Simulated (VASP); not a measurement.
# Sc (Fm-3m) in VASP: single point with PBEsol

Aim: the single point of Sc with PBEsol.

Everything below comes from runs of VASP 6.6.1. Logs are shortened: lines on timing, memory, paths and dates and some standing lists are left out, and cuts for length are marked.

### Step 1. The cell of the first run

The structure is cubic, space group Fm-3m (No. 225). Conventional cell: a = 4.548 Å, b = 4.548 Å, c = 4.548 Å, α = 90.00°, β = 90.00°, γ = 90.00°. Within 4.2 Å of Sc (site symmetry m-3m) lie 12 Sc at 3.22 Å.

### Step 2. Single point, PBEsol

The input, INCAR:

```
PREC = Accurate ; ENCUT = 520
EDIFF = 1E-6 ; ISMEAR = 0
SIGMA = 0.1 ; LREAL = F
LASPH = T ; NELM = 80
ALGO = Normal ; ISIF = 2
LWAVE = F ; LCHARG = F
GGA = PS ; NBANDS = 12
```

The input, KPOINTS:

```
regular mesh
0
Gamma
  8 8 8
```

The input, POSCAR:

```
Sc
1.0
   -1.6079862329      1.6079862329      2.2741118190
    1.6079862329     -1.6079862329      2.2741118190
    1.6079862329      1.6079862329     -2.2741118190
Sc
1
Direct
    0.0000000000      0.0000000000      0.0000000000
```

Potentials or basis: VASP PAW PBE potentials, release 64 (Sc_sv).

Run with:

```bash
> cat potpaw_PBE.64/Sc_sv/POTCAR > POTCAR
> mpirun -np 1 vasp_std > vasp.out
```

OUTCAR:

```text
PREC = Accurate
   ENCUT = 520
   EDIFF = 1E-6
   ISMEAR = 0
   LREAL = F
   LASPH = T
   NELM = 80
   ISIF = 2
   GGA = PS

 ion  position               nearest neighbor table
   1  0.000  0.000  0.000-

  LATTYP: Found a body centered tetragonal cell.
 ALAT       =     3.2159724658
 C/A-ratio  =     1.4142607520

  Lattice vectors:

 A1 = (  -1.6079862329,   1.6079862329,   2.2741118190)
 A2 = (   1.6079862329,  -1.6079862329,   2.2741118190)
 A3 = (   1.6079862329,   1.6079862329,  -2.2741118190)

Analysis of symmetry for initial positions (statically):
=====================================================================
 Subroutine PRICEL returns:
 Original cell was already a primitive cell.

 Routine SETGRP: Setting up the symmetry group for a
 body centered tetragonal supercell.

 Subroutine GETGRP returns: Found 16 space group operations
 (whereof 16 operations were pure point group operations)
 out of a pool of 16 trial point group operations.

The static configuration has the point symmetry D_4h.

Analysis of symmetry for dynamics (positions and initial velocities):
=====================================================================
 Subroutine PRICEL returns:
 Original cell was already a primitive cell.

 Routine SETGRP: Setting up the symmetry group for a
 body centered tetragonal supercell.

 Subroutine GETGRP returns: Found 16 space group operations
 (whereof 16 operations were pure point group operations)
 out of a pool of 16 trial point group operations.

The dynamic configuration has the point symmetry D_4h.

 Subroutine INISYM returns: Found 16 space group operations
 (whereof 16 operations are pure point group operations),
 and found     1 'primitive' translations

----------------------------------------------------------------------------------------

                                     Primitive cell

  volume of cell :      23.5200

  direct lattice vectors                    reciprocal lattice vectors
    -1.607986233  1.607986233  2.274111819     0.000000000  0.310947936  0.219866058
     1.607986233 -1.607986233  2.274111819     0.310947936  0.000000000  0.219866058
     1.607986233  1.607986233 -2.274111819     0.310947936  0.310947936  0.000000000

  length of vectors
     3.216026122  3.216026122  3.216026122     0.380827654  0.380827654  0.439746788

  position of ions in fractional coordinates (direct lattice)
     0.000000000  0.000000000  0.000000000

  ion indices of the primitive-cell ions
   primitive index   ion index
                 1           1

----------------------------------------------------------------------------------------

 KPOINTS: regular mesh

Automatic generation of k-mesh.
 Grid dimensions read from file:
 generate k-points for:    8    8    8

 Generating k-lattice:

  Cartesian coordinates                     Fractional coordinates (reciprocal lattice)
     0.000000000  0.038868492  0.027483257     0.125000000  0.000000000 -0.000000000
     0.038868492  0.000000000  0.027483257     0.000000000  0.125000000 -0.000000000
     0.038868492  0.038868492  0.000000000     0.000000000  0.000000000  0.125000000

  Length of vectors
     0.047603457  0.047603457  0.054968349

  Shift w.r.t. Gamma in fractional coordinates (k-lattice)
     0.000000000  0.000000000  0.000000000

 Subroutine IBZKPT returns following result:
 ===========================================

 Found     59 irreducible k-points:

 Following reciprocal coordinates:
            Coordinates               Weight
  0.000000  0.000000  0.000000      1.000000
  0.125000  0.000000  0.000000      8.000000
  0.250000  0.000000  0.000000      8.000000
  0.375000  0.000000 -0.000000      8.000000
  0.500000  0.000000  0.000000      4.000000
  0.125000  0.125000  0.000000      8.000000
[... 16 lines left out ...]
  0.250000  0.125000  0.125000     16.000000
  0.375000  0.125000  0.125000      8.000000
 [... further k-points ...]
   k-points           NKPTS =     59   k-points in BZ     NKDIM =     59   number of bands    NBANDS=     12
   number of dos      NEDOS =    301   number of ions     NIONS =      1
   total plane-waves  NPLWV =  13824
   dimension x,y,z NGX =    24 NGY =   24 NGZ =   24
   dimension x,y,z NGXF=    48 NGYF=   48 NGZF=   48
   ions per type =               1
   NGX,Y,Z   is equivalent  to a cutoff of  12.41, 12.41, 12.41 a.u.
   NGXF,Y,Z  is equivalent  to a cutoff of  24.81, 24.81, 24.81 a.u.
 SYSTEM =  unknown system
   PREC   = accura    normal or accurate (medium, high low for compatibility)
   ISTART =      0    job   : 0-new  1-cont  2-samecut
   ICHARG =      2    charge: 1-file 2-atom 10-const
   ISPIN  =      1    spin polarized calculation?
   LNONCOLLINEAR =      F non collinear calculations
   LSORBIT =      F    spin-orbit coupling
   LASPH  =      T    aspherical Exc in radial PAW
   ENCUT  =  520.0 eV  38.22 Ry    6.18 a.u.   5.98  5.98  5.98*2*pi/ulx,y,z
   NELM   =     80;   NELMIN=  2; NELMDL= -5     # of ELM steps
   EDIFF  = 0.1E-05   stopping-criterion for ELM
   LREAL  =      F    real-space projection
   EDIFFG = 0.1E-04   stopping-criterion for IOM
   NSW    =      0    number of steps for IOM
   IBRION =     -1    ionic relax: 0-MD 1-quasi-New 2-CG
   NFREE  =      0    steps in history (QN), initial steepest desc. (CG)
   ISIF   =      2    stress and relaxation
   ISYM   =      2    0-nonsym 1-usesym 2-fastsym
   POTIM  = 0.5000    time-step for ionic-motion
   TEBEG  =    0.0;   TEEND  =   0.0 temperature during run
   PSTRESS=    0.0 pullay stress
   NELECT =      11.0000    total number of electrons
   NUPDOWN=      -1.0000    fix difference up-down
   EMIN   =  10.00;   EMAX   =-10.00  energy-range for DOS
   EFERMI =   0.00;   METHOD = LEGACY
   ISMEAR =     0;   SIGMA  =   0.10  broadening in eV -4-tet -1-fermi 0-gaus
   EFERMI_NEDOS =   21; number of points for ismear=-14 and -15
   IALGO  =     38    algorithm
   IMIX   =      4    mixing-type and parameters
     AMIX     =   0.40;   BMIX     =  1.00
     AMIX_MAG =   1.60;   BMIX_MAG =  1.00
  volume/ion in A,a.u.               =      23.52       158.72
  Fermi-wavevector in a.u.,A,eV,Ry     =   1.270750  2.401370 21.970776  1.614806
  Thomas-Fermi vector in A             =   2.403721
   LORBIT       =      0    0 simple, 1 ext, 2 COOP (PROOUT), +10 PAW based schemes
   GGA     = PS    functional components
   LHFCALC =     F    Hartree Fock is set to
   AEXX    =    0.0000 exact exchange contribution
   IVDW    =     0    specifies the selected vdW correction
   LEPSILON=     F    determine dielectric tensor
   LRPA    =     F    only Hartree local field effects (RPA)
 non-spin polarized calculation
 Gauss-broadening in eV      SIGMA  =   0.10
  energy-cutoff  :      520.00
  volume of cell :       23.52
 maximum number of plane-waves:       648
   NGX = 11   NGY = 11   NGZ = 11

 number of electron      10.9999997 magnetization

 Free energy of the ion-electron system (eV)
  ---------------------------------------------------
  ext. energy  EPLUGINS =         0.00000000
  ---------------------------------------------------
  free energy    TOTEN  =        -6.56183414 eV

  energy without entropy =       -6.55016639  energy(sigma->0) =       -6.55600027

 E-fermi :   3.9348     XC(G=0): -10.1785

 val. band max:        3.8638546058   @ k =  -0.2500  -0.3750   0.2500
 cond. band min:       3.9373245270   @ k =  -0.3750  -0.3750   0.1250
 fundamental gap:      0.0734699212
 Fermi energy:         3.9348002269

 k-point     1 :       0.0000    0.0000    0.0000
  band No.  band energies     occupation
      1     -45.1710      2.00000
      2     -23.6455      2.00000
      3     -23.6455      2.00000
      4     -23.6455      2.00000
      5      -1.3731      2.00000
      6       5.5614      0.00000
      7       5.5616      0.00000
      8       5.5616      0.00000
      9       7.0350      0.00000
     10       7.0353      0.00000
     11      16.6940      0.00000
     12      20.2450      0.00000

 k-point     2 :       0.1250    0.0000    0.0000
  band No.  band energies     occupation
      1     -45.1602      2.00000
      2     -23.7167      2.00000
      3     -23.6545      2.00000
      4     -23.6545      2.00000
      5      -0.9651      2.00000
      6       5.2678      0.00000
      7       5.6994      0.00000
      8       5.6996      0.00000
      9       6.9472      0.00000
     10       6.9474      0.00000
     11      16.9508      0.00000
     12      18.0364      0.00000

 k-point     3 :       0.2500    0.0000    0.0000
  band No.  band energies     occupation
      1     -45.1340      2.00000
      2     -23.8854      2.00000
      3     -23.6763      2.00000
      4     -23.6763      2.00000
      5       0.1339      2.00000
      6       4.6742      0.00000
      7       5.7779      0.00000
      8       5.7781      0.00000
      9       7.0839      0.00000
     10       7.0840      0.00000
     11      14.7460      0.00000
     12      17.3482      0.00000
[... 286 lines left out ...]
 k-point    23 :       0.2500    0.1250    0.1250
  band No.  band energies     occupation
      1     -45.0933      2.00000
      2     -24.0131      2.00000
      3     -23.8134      2.00000
      4     -23.7312      2.00000
      5       2.2534      2.00000
      6       3.9701      0.61788
      7       4.7611      0.00000
      8       6.2748      0.00000
      9       7.4109      0.00000
     10       8.6127      0.00000
     11      12.4584      0.00000
     12      15.0962      0.00000

 k-point    24 :       0.3750    0.1250    0.1250
  band No.  band energies     occupation
      1     -45.0846      2.00000
      2     -24.0505      2.00000
      3     -23.8297      2.00000
      4     -23.7455      2.00000
      5       2.9867      2.00000
      6       3.6267      1.99999
      7       4.7683      0.00000
      8       6.1372      0.00000
      9       7.8474      0.00000
     10       9.2100      0.00000
     11      10.8450      0.00000
     12      15.4311      0.00000

 [... further k-points ...]
[... 5 lines left out ...]
  --------------------------------------------------------------------------------------
  -------------------------------------------------------------------------------------
  Total        0.0009466      0.0009466      0.0007572      0.0000000      0.0000000      0.0000000
  in kB        0.0644823      0.0644823      0.0515787      0.0000000      0.0000000      0.0000000
  external PRESSURE =       0.0601811 kB  Pullay stress =       0.0000000 kB

 VOLUME and BASIS-vectors are now :
 -----------------------------------------------------------------------------
  energy-cutoff  :      520.00
  volume of cell :       23.52
      direct lattice vectors                 reciprocal lattice vectors
    -1.607986233  1.607986233  2.274111819     0.000000000  0.310947936  0.219866058
     1.607986233 -1.607986233  2.274111819     0.310947936  0.000000000  0.219866058
     1.607986233  1.607986233 -2.274111819     0.310947936  0.310947936  0.000000000

 POSITION                                       TOTAL-FORCE (eV/Angst)
 -----------------------------------------------------------------------------------
      0.00000      0.00000      0.00000         0.000000     -0.000000     -0.000000
 -----------------------------------------------------------------------------------
    total drift:                                0.000000      0.000000      0.000000

  FREE ENERGIE OF THE ION-ELECTRON SYSTEM (eV)
  ---------------------------------------------------
  free  energy   TOTEN  =        -6.5618341385 eV

  energy  without entropy=       -6.5501663941  energy(sigma->0) =       -6.55600027
```

Run time: 11 s. Hardware: 1 thread of Intel Xeon Platinum 8375C at 2.90GHz (Ice Lake), shared host; peak memory 0.14 GiB.

Results:

```
Free energy : -6.5618 eV
Pressure    : 0.0 GPa
```

Levels at points of the mesh, in eV from the Fermi level:
```
           k point  band 2  band 3  band 4  band 5  band 6  band 7  band 8  band 9
(0.00, 0.00, 0.00)  -27.58  -27.58  -27.58   -5.31    1.63    1.63    1.63    3.10
(0.50, 0.00, 0.00)  -28.05  -27.64  -27.64   -1.85    0.31    1.51    1.51    4.06
(0.50, 0.50, 0.00)  -28.02  -27.75  -27.75   -1.65   -0.72    2.06    4.06    4.32
(0.50, 0.50, 0.50)  -28.02  -27.75  -27.75   -1.65   -0.72    2.06    4.06    4.32
```

Caveat: the PAW data sets were made with another functional, which shifts forces and pressure a little.
